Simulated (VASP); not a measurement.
# KCrF3 (P4/mmm) in VASP: single point with LDA+U

Aim: the single point of KCrF3 with LDA+U.

Everything below comes from runs of VASP 6.6.1. Logs are shortened: lines on timing, memory, paths and dates and some standing lists are left out, and cuts for length are marked.

## Step 1: The cell of the first run

It takes space group P4/mmm (No. 123, tetragonal). The conventional cell has a = 4.094 Å, b = 4.094 Å, c = 4.601 Å, α = 90.00°, β = 90.00°, γ = 90.00°. Within 3.8 Å of K (site symmetry 4/mmm) lie 12 F at 2.89 to 3.08 Å and 8 Cr at 3.70 Å. Cr (site symmetry 4/mmm) has 6 F at 2.05 to 2.30 Å within 2.7 Å. Within 3.1 Å of F (site symmetry 4/mmm) lie 2 Cr at 2.30 Å and 4 K at 2.89 Å and 8 F at 3.08 Å. F (site symmetry mmm) has 2 Cr at 2.05 Å within 2.7 Å.

## Step 2: Single point, LDA+U, collinear spin, ferromagnetic start

Input file INCAR:

```
SYSTEM = KCrF3
PREC = Accurate
ENCUT = 520
EDIFF = 1E-7
ISMEAR = -1
SIGMA = 0.05
LREAL = .FALSE.
LASPH = .TRUE.
NELM = 150
ALGO = Normal
ISIF = 2
LWAVE = .FALSE.
LCHARG = .TRUE.
ISPIN = 2
MAGMOM = 0 3.47 0.05 0.02 0.02
LORBIT = 11
LMAXMIX = 4
LDAU = .TRUE.
LDAUTYPE = 2
LDAUL = -1 2 -1
LDAUU = 0 2.8 0
LDAUJ = 0 0 0
LDAUPRINT = 1
LELF = .TRUE.
LVHAR = .TRUE.
NBANDS = 33
```

Input file KPOINTS:

```
regular mesh
0
G
  6 6 6
  0 0 0
```

Input file POSCAR:

```
KCrF3
1.0
    4.0936100000      0.0000000000      0.0000000000
    0.0000000000      4.0936100000      0.0000000000
    0.0000000000      0.0000000000      4.6006370000
K Cr F
1 1 3
Direct
    0.5000000000      0.5000000000      0.5000000000
    0.0000000000      0.0000000000      0.0000000000
    0.0000000000      0.0000000000      0.5000000000
    0.0000000000      0.5000000000      0.0000000000
    0.5000000000      0.0000000000      0.0000000000
```

Potentials or basis: VASP PAW LDA potentials, release 64 (K_sv, Cr_pv, F).

Run with:

```sh
cat potpaw_LDA.64/K_sv/POTCAR potpaw_LDA.64/Cr_pv/POTCAR potpaw_LDA.64/F/POTCAR > POTCAR
mpirun -np 1 vasp_std > vasp.out
```

OUTCAR:

```text
SYSTEM = KCrF3
   PREC = Accurate
   ENCUT = 520
   EDIFF = 1E-7
   ISMEAR = -1
   LREAL = .FALSE.
   LASPH = .TRUE.
   NELM = 150
   ISIF = 2
   ISPIN = 2
   LORBIT = 11

 ion  position               nearest neighbor table
   1  0.500  0.500  0.500-
   2  0.000  0.000  0.000-   4 2.05   5 2.05   4 2.05   5 2.05   3 2.30   3 2.30
   3  0.000  0.000  0.500-   2 2.30   2 2.30
   4  0.000  0.500  0.000-   2 2.05   2 2.05
   5  0.500  0.000  0.000-   2 2.05   2 2.05

  LATTYP: Found a simple tetragonal cell.
 ALAT       =     4.0936100000
 C/A-ratio  =     1.1238581594

  Lattice vectors:

 A1 = (   4.0936100000,   0.0000000000,   0.0000000000)
 A2 = (   0.0000000000,   4.0936100000,   0.0000000000)
 A3 = (   0.0000000000,   0.0000000000,   4.6006370000)

Analysis of symmetry for initial positions (statically):
=====================================================================
 Subroutine PRICEL returns:
 Original cell was already a primitive cell.

 Routine SETGRP: Setting up the symmetry group for a
 simple tetragonal supercell.

 Subroutine GETGRP returns: Found 16 space group operations
 (whereof 16 operations were pure point group operations)
 out of a pool of 16 trial point group operations.

The static configuration has the point symmetry D_4h.

Analysis of symmetry for dynamics (positions and initial velocities):
=====================================================================
 Subroutine PRICEL returns:
 Original cell was already a primitive cell.

 Routine SETGRP: Setting up the symmetry group for a
 simple tetragonal supercell.

 Subroutine GETGRP returns: Found 16 space group operations
 (whereof 16 operations were pure point group operations)
 out of a pool of 16 trial point group operations.

The dynamic configuration has the point symmetry D_4h.

Analysis of structural, dynamic, and magnetic symmetry:
=====================================================================
 Subroutine PRICEL returns:
 Original cell was already a primitive cell.

 Routine SETGRP: Setting up the symmetry group for a
 simple tetragonal supercell.

 Subroutine GETGRP returns: Found 16 space group operations
 (whereof 16 operations were pure point group operations)
 out of a pool of 16 trial point group operations.

The overall configuration has the point symmetry D_4h.

 Subroutine INISYM returns: Found 16 space group operations
 (whereof 16 operations are pure point group operations),
 and found     1 'primitive' translations

----------------------------------------------------------------------------------------

                                     Primitive cell

  volume of cell :      77.0958

  direct lattice vectors                    reciprocal lattice vectors
     4.093610000  0.000000000  0.000000000     0.244283163  0.000000000  0.000000000
     0.000000000  4.093610000  0.000000000     0.000000000  0.244283163  0.000000000
     0.000000000  0.000000000  4.600637000     0.000000000  0.000000000  0.217361205

  length of vectors
     4.093610000  4.093610000  4.600637000     0.244283163  0.244283163  0.217361205

  position of ions in fractional coordinates (direct lattice)
     0.500000000  0.500000000  0.500000000
     0.000000000  0.000000000  0.000000000
     0.000000000  0.000000000  0.500000000
     0.000000000  0.500000000  0.000000000
     0.500000000  0.000000000  0.000000000

  ion indices of the primitive-cell ions
   primitive index   ion index
                 1           1
                 2           2
                 3           3
                 4           4
                 5           5

----------------------------------------------------------------------------------------

 KPOINTS: regular mesh

Automatic generation of k-mesh.
 Grid dimensions read from file:
 generate k-points for:    6    6    6

 Generating k-lattice:

  Cartesian coordinates                     Fractional coordinates (reciprocal lattice)
     0.040713861  0.000000000  0.000000000     0.166666667  0.000000000  0.000000000
     0.000000000  0.040713861  0.000000000     0.000000000  0.166666667  0.000000000
     0.000000000  0.000000000  0.036226867     0.000000000  0.000000000  0.166666667

  Length of vectors
     0.040713861  0.040713861  0.036226867

  Shift w.r.t. Gamma in fractional coordinates (k-lattice)
     0.000000000  0.000000000  0.000000000

 Subroutine IBZKPT returns following result:
 ===========================================

 Found     40 irreducible k-points:

 Following reciprocal coordinates:
            Coordinates               Weight
  0.000000  0.000000  0.000000      1.000000
  0.166667  0.000000  0.000000      4.000000
  0.333333  0.000000  0.000000      4.000000
  0.500000  0.000000  0.000000      2.000000
  0.166667  0.166667  0.000000      4.000000
  0.333333  0.166667  0.000000      8.000000
[... 16 lines left out ...]
  0.333333  0.000000  0.333333      8.000000
  0.500000  0.000000  0.333333      4.000000
 [... further k-points ...]
   k-points           NKPTS =     40   k-points in BZ     NKDIM =     40   number of bands    NBANDS=     33
   number of dos      NEDOS =    301   number of ions     NIONS =      5
   total plane-waves  NPLWV =  32400
   dimension x,y,z NGX =    30 NGY =   30 NGZ =   36
   dimension x,y,z NGXF=    60 NGYF=   60 NGZF=   72
   ions per type =               1   1   3
   NGX,Y,Z   is equivalent  to a cutoff of  12.18, 12.18, 13.01 a.u.
   NGXF,Y,Z  is equivalent  to a cutoff of  24.37, 24.37, 26.02 a.u.
 SYSTEM =  KCrF3
   PREC   = accura    normal or accurate (medium, high low for compatibility)
   ISTART =      0    job   : 0-new  1-cont  2-samecut
   ICHARG =      2    charge: 1-file 2-atom 10-const
   ISPIN  =      2    spin polarized calculation?
   LNONCOLLINEAR =      F non collinear calculations
   LSORBIT =      F    spin-orbit coupling
   LASPH  =      T    aspherical Exc in radial PAW
   ENCUT  =  520.0 eV  38.22 Ry    6.18 a.u.   7.61  7.61  8.55*2*pi/ulx,y,z
   NELM   =    150;   NELMIN=  2; NELMDL= -5     # of ELM steps
   EDIFF  = 0.1E-06   stopping-criterion for ELM
   LREAL  =      F    real-space projection
   EDIFFG = 0.1E-05   stopping-criterion for IOM
   NSW    =      0    number of steps for IOM
   IBRION =     -1    ionic relax: 0-MD 1-quasi-New 2-CG
   NFREE  =      0    steps in history (QN), initial steepest desc. (CG)
   ISIF   =      2    stress and relaxation
   ISYM   =      2    0-nonsym 1-usesym 2-fastsym
   POTIM  = 0.5000    time-step for ionic-motion
   TEBEG  =    0.0;   TEEND  =   0.0 temperature during run
   PSTRESS=    0.0 pullay stress
   NELECT =      42.0000    total number of electrons
   NUPDOWN=      -1.0000    fix difference up-down
   EMIN   =  10.00;   EMAX   =-10.00  energy-range for DOS
   EFERMI =   0.00;   METHOD = LEGACY
   ISMEAR =    -1;   SIGMA  =   0.05  broadening in eV -4-tet -1-fermi 0-gaus
   EFERMI_NEDOS =   21; number of points for ismear=-14 and -15
   IALGO  =     38    algorithm
   IMIX   =      4    mixing-type and parameters
     AMIX     =   0.40;   BMIX     =  1.00
     AMIX_MAG =   1.60;   BMIX_MAG =  1.00
  volume/ion in A,a.u.               =      15.42       104.05
  Fermi-wavevector in a.u.,A,eV,Ry     =   1.337050  2.526658 24.323170  1.787703
  Thomas-Fermi vector in A             =   2.465629
   LORBIT       =     11    0 simple, 1 ext, 2 COOP (PROOUT), +10 PAW based schemes
 LDA+U is selected, type is set to LDAUTYPE =  2
   angular momentum for each species LDAUL =    -1    2   -1
   U (eV)           for each species LDAUU =   0.0  2.8  0.0
   J (eV)           for each species LDAUJ =   0.0  0.0  0.0
   GGA     = CA    functional components
   LHFCALC =     F    Hartree Fock is set to
   AEXX    =    0.0000 exact exchange contribution
   IVDW    =     0    specifies the selected vdW correction
   LEPSILON=     F    determine dielectric tensor
   LRPA    =     F    only Hartree local field effects (RPA)
 spin polarized calculation
  energy-cutoff  :      520.00
  volume of cell :       77.10
 maximum number of plane-waves:      2097
   NGX = 15   NGY = 15   NGZ = 17

atom =   2  type =  2  l = 2

 onsite density matrix

spin component  1

  0.9416  0.0000 -0.0000  0.0000 -0.0000
  0.0000  0.9311  0.0000 -0.0000  0.0000
 -0.0000  0.0000  0.9455  0.0000 -0.0000
  0.0000 -0.0000  0.0000  0.9311  0.0000
 -0.0000  0.0000 -0.0000  0.0000  0.1546

spin component  2

  0.0257  0.0000  0.0000 -0.0000  0.0000
  0.0000  0.0178 -0.0000  0.0000 -0.0000
  0.0000 -0.0000  0.0571 -0.0000 -0.0000
 -0.0000  0.0000 -0.0000  0.0178 -0.0000
  0.0000 -0.0000 -0.0000 -0.0000  0.1001

 occupancies and eigenvectors

  o =  0.0178  v =  0.0000  0.0000  0.0000  0.0000  0.0000  0.0000  0.0207  0.0000  0.9998 -0.0000      0.0000  0.0000  0.0000  0.0000  0.0000  0.0000  0.0000  0.0000  0.0000  0.0000
  o =  0.0178  v =  0.0000  0.0000  0.0000  0.0000  0.0000  0.0000  0.9998 -0.0000 -0.0207 -0.0000      0.0000  0.0000  0.0000  0.0000  0.0000  0.0000  0.0000  0.0000  0.0000  0.0000
  o =  0.0257  v =  0.0000  0.0000  0.0000  0.0000  0.0000  1.0000  0.0000  0.0000  0.0000  0.0000      0.0000  0.0000  0.0000  0.0000  0.0000  0.0000  0.0000  0.0000  0.0000  0.0000
  o =  0.0571  v =  0.0000  0.0000  0.0000  0.0000  0.0000  0.0000 -0.0000 -1.0000  0.0000 -0.0000      0.0000  0.0000  0.0000  0.0000  0.0000  0.0000  0.0000  0.0000  0.0000  0.0000
  o =  0.1001  v =  0.0000  0.0000  0.0000  0.0000  0.0000  0.0000 -0.0000 -0.0000  0.0000  1.0000      0.0000  0.0000  0.0000  0.0000  0.0000  0.0000  0.0000  0.0000  0.0000  0.0000
  o =  0.1546  v =  0.0000 -0.0000 -0.0000 -0.0000  1.0000  0.0000  0.0000  0.0000  0.0000  0.0000      0.0000  0.0000  0.0000  0.0000  0.0000  0.0000  0.0000  0.0000  0.0000  0.0000
  o =  0.9311  v =  0.0000  0.7810  0.0000 -0.6245 -0.0000  0.0000  0.0000  0.0000  0.0000  0.0000      0.0000  0.0000  0.0000  0.0000  0.0000  0.0000  0.0000  0.0000  0.0000  0.0000
  o =  0.9311  v =  0.0000 -0.6245  0.0000 -0.7810  0.0000  0.0000  0.0000  0.0000  0.0000  0.0000      0.0000  0.0000  0.0000  0.0000  0.0000  0.0000  0.0000  0.0000  0.0000  0.0000
  o =  0.9416  v =  1.0000  0.0000  0.0000  0.0000  0.0000  0.0000  0.0000  0.0000  0.0000  0.0000      0.0000  0.0000  0.0000  0.0000  0.0000  0.0000  0.0000  0.0000  0.0000  0.0000
  o =  0.9455  v =  0.0000  0.0000  1.0000  0.0000  0.0000  0.0000  0.0000  0.0000  0.0000  0.0000      0.0000  0.0000  0.0000  0.0000  0.0000  0.0000  0.0000  0.0000  0.0000  0.0000

 number of electron      42.0000001 magnetization       4.0000104

 Free energy of the ion-electron system (eV)
  ---------------------------------------------------
  ext. energy  EPLUGINS =         0.00000000
  ---------------------------------------------------
  free energy    TOTEN  =       -29.33664423 eV

  energy without entropy =      -29.33599061  energy(sigma->0) =      -29.33631742

 E-fermi :   2.8358     XC(G=0):  -9.9094

 val. band max:        2.7522222612   @ k =   0.5000   0.5000   0.5000
 cond. band min:       2.9714615247   @ k =   0.0000   0.0000   0.0000
 fundamental gap:      0.2192392635
 Fermi energy:         2.8358482258

 spin component 1

 k-point     1 :       0.0000    0.0000    0.0000
  band No.  band energies     occupation
      1     -41.5321      1.00000
      2     -41.5321      1.00000
      3     -40.8576      1.00000
      4     -27.6816      1.00000
      5     -21.9638      1.00000
      6     -21.5852      1.00000
[... 1721 lines left out ...]
     32      11.6438      0.00000
     33      11.8721      0.00000

 [... further k-points ...]

------------------------ aborting loop because EDIFF is reached ----------------------------------------

  FORCE on cell =-STRESS in cart. coord.  units (eV):
  Direction    XX          YY          ZZ          XY          YZ          ZX
  --------------------------------------------------------------------------------------
  -------------------------------------------------------------------------------------
  Total       -3.7740418     -3.7740418     -3.0475793      0.0000000      0.0000000      0.0000000
  in kB      -78.4307540    -78.4307540    -63.3336774      0.0000000      0.0000000      0.0000000
  external PRESSURE =     -73.3983952 kB  Pullay stress =       0.0000000 kB

 VOLUME and BASIS-vectors are now :
 -----------------------------------------------------------------------------
  energy-cutoff  :      520.00
  volume of cell :       77.10
      direct lattice vectors                 reciprocal lattice vectors
     4.093610000  0.000000000  0.000000000     0.244283163  0.000000000  0.000000000
     0.000000000  4.093610000  0.000000000     0.000000000  0.244283163  0.000000000
     0.000000000  0.000000000  4.600637000     0.000000000  0.000000000  0.217361205

 POSITION                                       TOTAL-FORCE (eV/Angst)
 -----------------------------------------------------------------------------------
      2.04680      2.04680      2.30032         0.000000      0.000000      0.000000
      0.00000      0.00000      0.00000         0.000000      0.000000      0.000000
      0.00000      0.00000      2.30032         0.000000      0.000000      0.000000
      0.00000      2.04680      0.00000         0.000000      0.000000      0.000000
      2.04680      0.00000      0.00000         0.000000      0.000000      0.000000
 -----------------------------------------------------------------------------------
    total drift:                               -0.000000     -0.000000      0.000000

  FREE ENERGIE OF THE ION-ELECTRON SYSTEM (eV)
  ---------------------------------------------------
  free  energy   TOTEN  =       -29.3366442306 eV

  energy  without entropy=      -29.3359906144  energy(sigma->0) =      -29.33631742

 total charge

# of ion       s       p       d       tot
------------------------------------------
    1        1.949   5.556   0.018   7.524
    2        0.222   6.160   4.100  10.481
    3        1.724   4.312   0.000   6.036
    4        1.721   4.348   0.000   6.068
    5        1.721   4.348   0.000   6.068
--------------------------------------------------
tot          7.337  24.723   4.118  36.178

 magnetization (x)

# of ion       s       p       d       tot
------------------------------------------
    1       -0.000   0.000   0.000   0.001
    2        0.075   0.014   3.675   3.765
    3        0.006   0.037   0.000   0.043
    4       -0.000   0.011   0.000   0.010
    5       -0.000   0.011   0.000   0.010
--------------------------------------------------
tot          0.081   0.072   3.676   3.829
```

Run time: 4 min. Hardware: 1 thread of AMD EPYC 7R43 (Zen 3), shared host; peak memory 0.24 GiB.

Results:

```
Free energy                                           : -29.3366 eV
Pressure                                              : -7.3 GPa
Band gap on the k mesh                                : 0.22 eV (least direct gap 1.04 eV)
Net moment                                            : 4.00 μB per cell
Site moments                                          : K +0.00; Cr +3.77; F +0.04, +0.01 (each value once) μB
Valence electrons inside the program's atomic spheres : K 7.52; Cr 10.48; F 6.04, 6.07 (each value once)
```

Stress tensor (GPa, compression positive):
```
-7.84  0.00  0.00
 0.00 -7.84  0.00
 0.00  0.00 -6.33
```

Eigenvalues of the final occupation matrices:
```tsv
site	spin	trace	eigenvalues
site 2 d	1	3.90	0.15 0.93 0.93 0.94 0.95
site 2 d	2	0.22	0.02 0.02 0.03 0.06 0.10
```

Caveat: the cell stands under tension; a cell with one magnetic atom can't hold antiferromagnetic order, which such compounds often take.
